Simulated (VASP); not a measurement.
# LaFe2P2 (I4/mmm) in VASP: single point with PBEsol

Aim: the single point of LaFe2P2 with PBEsol.

All numbers are computed with VASP 6.6.1; they aren't measurements. Logs are shortened: lines on timing, memory, paths and dates and some standing lists are left out, and cuts for length are marked.

## (1) The cell of the first run

It takes space group I4/mmm (No. 139, tetragonal). The conventional cell has a = 3.786 Å, b = 3.786 Å, c = 11.020 Å, α = 90.00°, β = 90.00°, γ = 90.00°. Within 4.2 Å of La (site symmetry 4/mmm) lie 10 P at 3.16 to 3.83 Å and 8 Fe at 3.34 Å and 4 La at 3.79 Å. Fe (site symmetry -4m2) has 4 P at 2.18 Å and 4 Fe at 2.68 Å within 2.9 Å. P (site symmetry 4mm) has 4 Fe at 2.18 Å within 2.9 Å.

## (2) Single point, PBEsol

Input file INCAR:

```
PREC = Accurate ; ENCUT = 600
EDIFF = 1E-6 ; ISMEAR = 0
SIGMA = 0.1 ; LREAL = False
LASPH = True ; NELM = 200
ALGO = Normal ; ISIF = 2
LWAVE = False ; LCHARG = False
GGA = PS ; NBANDS = 26
GGA_COMPAT = False ; LMAXMIX = 6
```

Input file KPOINTS:

```
Automatic mesh
0
Gamma
  6 6 6
```

Input file POSCAR:

```
LaFe2P2
1.0
   -1.8928825844      1.8928825844      5.5100156407
    1.8928825844     -1.8928825844      5.5100156407
    1.8928825844      1.8928825844     -5.5100156407
La Fe P
1 2 2
Direct
    0.0000000000      0.0000000000      0.0000000000
    0.7500000000      0.2500000000      0.5000000000
    0.2500000000      0.7500000000      0.5000000000
    0.6522574400      0.6522574400      0.0000000000
    0.3477425600      0.3477425600      0.0000000000
```

Potentials or basis: VASP PAW PBE potentials, release 64 (La, Fe, P).

Started as:

```
$ cat potpaw_PBE.64/La/POTCAR potpaw_PBE.64/Fe/POTCAR potpaw_PBE.64/P/POTCAR > POTCAR
$ mpirun -np 1 vasp_std > vasp.out
```

OUTCAR:

```text
PREC = Accurate
   ENCUT = 600
   EDIFF = 1E-6
   ISMEAR = 0
   LREAL = False
   LASPH = True
   NELM = 200
   ISIF = 2
   GGA = PS

 ion  position               nearest neighbor table
   1  0.000  0.000  0.000-   4 3.16   4 3.16   5 3.16   5 3.16   4 3.16   4 3.16   5 3.16   5 3.16
                             2 3.34   3 3.34   2 3.34   3 3.34   2 3.34   2 3.34   3 3.34   3 3.34
   2  0.750  0.250  0.500-   4 2.18   5 2.18   5 2.18   4 2.18   3 2.68   3 2.68   3 2.68   3 2.68
                             1 3.34   1 3.34   1 3.34   1 3.34
   3  0.250  0.750  0.500-   4 2.18   5 2.18   5 2.18   4 2.18   2 2.68   2 2.68   2 2.68   2 2.68
                             1 3.34   1 3.34   1 3.34   1 3.34
   4  0.652  0.652  0.000-   2 2.18   3 2.18   3 2.18   2 2.18   1 3.16   1 3.16   1 3.16   1 3.16

   5  0.348  0.348  0.000-   2 2.18   3 2.18   3 2.18   2 2.18   1 3.16   1 3.16   1 3.16   1 3.16

  LATTYP: Found a body centered tetragonal cell.
 ALAT       =     3.7857651688
 C/A-ratio  =     2.9109125342

  Lattice vectors:

 A1 = (  -1.8928825844,   1.8928825844,   5.5100156407)
 A2 = (   1.8928825844,  -1.8928825844,   5.5100156407)
 A3 = (   1.8928825844,   1.8928825844,  -5.5100156407)

Analysis of symmetry for initial positions (statically):
=====================================================================
 Subroutine PRICEL returns:
 Original cell was already a primitive cell.

 Routine SETGRP: Setting up the symmetry group for a
 body centered tetragonal supercell.

 Subroutine GETGRP returns: Found 16 space group operations
 (whereof 16 operations were pure point group operations)
 out of a pool of 16 trial point group operations.

The static configuration has the point symmetry D_4h.

Analysis of symmetry for dynamics (positions and initial velocities):
=====================================================================
 Subroutine PRICEL returns:
 Original cell was already a primitive cell.

 Routine SETGRP: Setting up the symmetry group for a
 body centered tetragonal supercell.

 Subroutine GETGRP returns: Found 16 space group operations
 (whereof 16 operations were pure point group operations)
 out of a pool of 16 trial point group operations.

The dynamic configuration has the point symmetry D_4h.

 Subroutine INISYM returns: Found 16 space group operations
 (whereof 16 operations are pure point group operations),
 and found     1 'primitive' translations

----------------------------------------------------------------------------------------

                                     Primitive cell

  volume of cell :      78.9696

  direct lattice vectors                    reciprocal lattice vectors
    -1.892882584  1.892882584  5.510015641     0.000000000  0.264147393  0.090743844
     1.892882584 -1.892882584  5.510015641     0.264147393  0.000000000  0.090743844
     1.892882584  1.892882584 -5.510015641     0.264147393  0.264147393  0.000000000

  length of vectors
     6.125869842  6.125869842  6.125869842     0.279299643  0.279299643  0.373560826

  position of ions in fractional coordinates (direct lattice)
     0.000000000  0.000000000  0.000000000
     0.750000000  0.250000000  0.500000000
     0.250000000  0.750000000  0.500000000
     0.652257440  0.652257440  0.000000000
     0.347742560  0.347742560  0.000000000

  ion indices of the primitive-cell ions
   primitive index   ion index
                 1           1
                 2           2
                 3           3
                 4           4
                 5           5

----------------------------------------------------------------------------------------

 KPOINTS: Automatic mesh

Automatic generation of k-mesh.
 Grid dimensions read from file:
 generate k-points for:    6    6    6

 Generating k-lattice:

  Cartesian coordinates                     Fractional coordinates (reciprocal lattice)
     0.000000000  0.044024566  0.015123974     0.166666667  0.000000000 -0.000000000
     0.044024566  0.000000000  0.015123974     0.000000000  0.166666667 -0.000000000
     0.044024566  0.044024566  0.000000000     0.000000000  0.000000000  0.166666667

  Length of vectors
     0.046549940  0.046549940  0.062260138

  Shift w.r.t. Gamma in fractional coordinates (k-lattice)
     0.000000000  0.000000000  0.000000000

 Subroutine IBZKPT returns following result:
 ===========================================

 Found     30 irreducible k-points:

 Following reciprocal coordinates:
            Coordinates               Weight
  0.000000  0.000000  0.000000      1.000000
  0.166667  0.000000  0.000000      8.000000
  0.333333  0.000000  0.000000      8.000000
  0.500000  0.000000  0.000000      4.000000
  0.166667  0.166667  0.000000      8.000000
  0.333333  0.166667 -0.000000     16.000000
[... 16 lines left out ...]
 -0.333333 -0.333333  0.166667      8.000000
 -0.166667 -0.333333  0.166667      8.000000
 [... further k-points ...]
   k-points           NKPTS =     30   k-points in BZ     NKDIM =     30   number of bands    NBANDS=     26
   number of dos      NEDOS =    301   number of ions     NIONS =      5
   total plane-waves  NPLWV = 125000
   dimension x,y,z NGX =    50 NGY =   50 NGZ =   50
   dimension x,y,z NGXF=   100 NGYF=  100 NGZF=  100
   ions per type =               1   2   2
   NGX,Y,Z   is equivalent  to a cutoff of  13.57, 13.57, 13.57 a.u.
   NGXF,Y,Z  is equivalent  to a cutoff of  27.14, 27.14, 27.14 a.u.
 SYSTEM =  unknown system
   PREC   = accura    normal or accurate (medium, high low for compatibility)
   ISTART =      0    job   : 0-new  1-cont  2-samecut
   ICHARG =      2    charge: 1-file 2-atom 10-const
   ISPIN  =      1    spin polarized calculation?
   LNONCOLLINEAR =      F non collinear calculations
   LSORBIT =      F    spin-orbit coupling
   LASPH  =      T    aspherical Exc in radial PAW
   ENCUT  =  600.0 eV  44.10 Ry    6.64 a.u.  12.23 12.23 12.23*2*pi/ulx,y,z
   NELM   =    200;   NELMIN=  2; NELMDL= -5     # of ELM steps
   EDIFF  = 0.1E-05   stopping-criterion for ELM
   LREAL  =      F    real-space projection
   EDIFFG = 0.1E-04   stopping-criterion for IOM
   NSW    =      0    number of steps for IOM
   IBRION =     -1    ionic relax: 0-MD 1-quasi-New 2-CG
   NFREE  =      0    steps in history (QN), initial steepest desc. (CG)
   ISIF   =      2    stress and relaxation
   ISYM   =      2    0-nonsym 1-usesym 2-fastsym
   POTIM  = 0.5000    time-step for ionic-motion
   TEBEG  =    0.0;   TEEND  =   0.0 temperature during run
   PSTRESS=    0.0 pullay stress
   NELECT =      37.0000    total number of electrons
   NUPDOWN=      -1.0000    fix difference up-down
   EMIN   =  10.00;   EMAX   =-10.00  energy-range for DOS
   EFERMI =   0.00;   METHOD = LEGACY
   ISMEAR =     0;   SIGMA  =   0.10  broadening in eV -4-tet -1-fermi 0-gaus
   EFERMI_NEDOS =   21; number of points for ismear=-14 and -15
   IALGO  =     38    algorithm
   IMIX   =      4    mixing-type and parameters
     AMIX     =   0.40;   BMIX     =  1.00
     AMIX_MAG =   1.60;   BMIX_MAG =  1.00
  volume/ion in A,a.u.               =      15.79       106.58
  Fermi-wavevector in a.u.,A,eV,Ry     =   1.271517  2.402818 21.997278  1.616754
  Thomas-Fermi vector in A             =   2.404445
   LORBIT       =      0    0 simple, 1 ext, 2 COOP (PROOUT), +10 PAW based schemes
   GGA     = PS    functional components
   LHFCALC =     F    Hartree Fock is set to
   AEXX    =    0.0000 exact exchange contribution
   IVDW    =     0    specifies the selected vdW correction
   LEPSILON=     F    determine dielectric tensor
   LRPA    =     F    only Hartree local field effects (RPA)
 non-spin polarized calculation
 Gauss-broadening in eV      SIGMA  =   0.10
  energy-cutoff  :      600.00
  volume of cell :       78.97
 maximum number of plane-waves:      2663
 NGX is ok and might be reduce to    50
   NGX = 25   NGY = 25   NGZ = 25

 number of electron      37.0000005 magnetization

 Free energy of the ion-electron system (eV)
  ---------------------------------------------------
  ext. energy  EPLUGINS =         0.00000000
  ---------------------------------------------------
  free energy    TOTEN  =       -40.12945555 eV

  energy without entropy =      -40.11093309  energy(sigma->0) =      -40.12019432

 E-fermi :   8.9027     XC(G=0): -11.7114

 val. band max:        8.8765620067   @ k =  -0.3333   0.3333   0.3333
 cond. band min:       8.9046033392   @ k =   0.3333   0.0000   0.0000
 fundamental gap:      0.0280413325
 Fermi energy:         8.9027055554

 k-point     1 :       0.0000    0.0000    0.0000
  band No.  band energies     occupation
      1     -23.5121      2.00000
      2      -7.4751      2.00000
      3      -7.0012      2.00000
      4      -7.0012      2.00000
      5      -3.8491      2.00000
      6      -1.3362      2.00000
[... 18 lines left out ...]
     25      11.4816      0.00000
     26      11.5661      0.00000

 k-point     2 :       0.1667    0.0000    0.0000
  band No.  band energies     occupation
      1     -23.4954      2.00000
      2      -7.4390      2.00000
      3      -7.2747      2.00000
      4      -6.9769      2.00000
      5      -3.4945      2.00000
      6      -1.4662      2.00000
[... 18 lines left out ...]
     25      11.3886      0.00000
     26      11.4966      0.00000

 k-point     3 :       0.3333    0.0000    0.0000
  band No.  band energies     occupation
      1     -23.4616      2.00000
      2      -7.7451      2.00000
      3      -7.3506      2.00000
      4      -6.9275      2.00000
      5      -2.7512      2.00000
      6      -1.7586      2.00000
[... 572 lines left out ...]
 k-point    23 :      -0.3333   -0.3333    0.1667
  band No.  band energies     occupation
      1     -23.4783      2.00000
      2      -7.4807      2.00000
      3      -7.2714      2.00000
      4      -7.1814      2.00000
      5      -2.9251      2.00000
      6      -1.7262      2.00000
[... 18 lines left out ...]
     25      11.2596      0.00000
     26      11.5641      0.00000

 k-point    24 :      -0.1667   -0.3333    0.1667
  band No.  band energies     occupation
      1     -23.4949      2.00000
      2      -7.5068      2.00000
      3      -7.2672      2.00000
      4      -6.9762      2.00000
      5      -3.2520      2.00000
      6      -1.6519      2.00000
[... 18 lines left out ...]
     25      11.3717      0.00000
     26      11.5060      0.00000

 [... further k-points ...]

------------------------ aborting loop because EDIFF is reached ----------------------------------------

  FORCE on cell =-STRESS in cart. coord.  units (eV):
  Direction    XX          YY          ZZ          XY          YZ          ZX
  --------------------------------------------------------------------------------------
  -------------------------------------------------------------------------------------
  Total       -1.1657357     -1.1657357     -1.4210223      0.0000000      0.0000000      0.0000000
  in kB      -23.6510535    -23.6510535    -28.8304426      0.0000000      0.0000000      0.0000000
  external PRESSURE =     -25.3775166 kB  Pullay stress =       0.0000000 kB

 VOLUME and BASIS-vectors are now :
 -----------------------------------------------------------------------------
  energy-cutoff  :      600.00
  volume of cell :       78.97
      direct lattice vectors                 reciprocal lattice vectors
    -1.892882584  1.892882584  5.510015641     0.000000000  0.264147393  0.090743844
     1.892882584 -1.892882584  5.510015641     0.264147393  0.000000000  0.090743844
     1.892882584  1.892882584 -5.510015641     0.264147393  0.264147393  0.000000000

 POSITION                                       TOTAL-FORCE (eV/Angst)
 -----------------------------------------------------------------------------------
      0.00000      0.00000      0.00000        -0.000000     -0.000000      0.000000
     -0.00000      1.89288      2.75501        -0.000000     -0.000000      0.000000
      1.89288     -0.00000      2.75501        -0.000000     -0.000000      0.000000
      0.00000      0.00000      7.18790        -0.000000     -0.000000     -0.329748
      0.00000      0.00000      3.83213         0.000000      0.000000      0.329748
 -----------------------------------------------------------------------------------
    total drift:                               -0.000000     -0.000000     -0.000000

  FREE ENERGIE OF THE ION-ELECTRON SYSTEM (eV)
  ---------------------------------------------------
  free  energy   TOTEN  =       -40.1294555546 eV

  energy  without entropy=      -40.1109330859  energy(sigma->0) =      -40.12019432
```

Wall time 4 min (1 thread of Intel Xeon 8481C, shared host); peak memory 0.43 GiB.

Results:

```
Free energy            : -40.1295 eV
Pressure               : -2.5 GPa
Largest force          : 0.330 eV/Å
Band gap on the k mesh : zero (an odd number of electrons rules out a gap without spin polarisation)
```

Forces on the atoms (eV/Å):
```
La   0.000  0.000  0.000
Fe   0.000  0.000  0.000
Fe   0.000  0.000  0.000
P    0.000  0.000 -0.330
P    0.000  0.000  0.330
```

Levels at points of the mesh, in eV from the Fermi level:
```csv
k point,band 15,band 16,band 17,band 18,band 19,band 20,band 21,band 22
"(0.00, 0.00, 0.00)",-1.09,-0.88,-0.33,-0.33,-0.27,0.57,1.88,1.88
"(0.50, 0.00, 0.00)",-1.59,-1.46,-1.11,-1.04,0.63,0.72,1.01,1.69
"(0.50, 0.50, 0.00)",-1.78,-1.31,-0.86,-0.60,-0.60,-0.48,0.82,0.91
"(0.50, 0.50, 0.50)",-1.03,-0.37,0.01,0.01,0.57,0.67,0.86,1.84
```

Caveat: the PAW data sets were made with another functional, which shifts forces and pressure a little; spin-orbit coupling is left out, which moves the levels of the heavy elements; the run has no spin polarisation. Spin polarisation is off, so any magnetic state and its effect on volume and gap are missing.

The gap in the log of VASP goes by the Fermi energy; the results here count the filled bands.